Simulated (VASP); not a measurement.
YPO4, 12 atoms in the cell. The structure is tetragonal, space group I4_1/amd (No. 141). Conventional cell: a = 6.878 Å, b = 6.878 Å, c = 6.036 Å, α = 90.00°, β = 90.00°, γ = 90.00°. Y (site symmetry -4m2) is surrounded by 8 O at 2.29 to 2.38 Å. P (site symmetry -4m2) is surrounded by 4 O at 1.55 Å. O (site symmetry m) is surrounded by 1 P at 1.55 Å.  The cell isn't the ideal one: ions relaxed at fixed cell.

```yaml
Program: VASP 6.6.1
Task: single point
Functional: PBE
Potentials_or_basis: VASP PAW PBE potentials, release 64 (Y_sv, P, O)
Cutoff: 520 eV
k_mesh: 5 × 5 × 5
Occupations: fermi-dirac, width 0.02 eV
Spin: no spin polarisation
Dipole_correction: no
Further_INCAR_settings: ALGO = Fast; EDIFF = 1e-07; NBANDS = 52
```

Potentials or basis: VASP PAW PBE potentials, release 64 (Y_sv, P, O).

Run with:

```bash
$ cat potpaw_PBE.64/Y_sv/POTCAR potpaw_PBE.64/P/POTCAR potpaw_PBE.64/O/POTCAR > POTCAR
$ mpirun -np 1 vasp_std > vasp.out
```

Hardware: 1 thread of Intel(R) Xeon(R) 6975P-C (Granite Rapids) (shared host).

Question: Estimate the wall time of this run.

Answer: Wall time 4 min on 1 thread of Intel(R) Xeon(R) 6975P-C (Granite Rapids), with other jobs on the host, peak memory 0.4 GiB. Counts: scf iterations 25, k points 18.
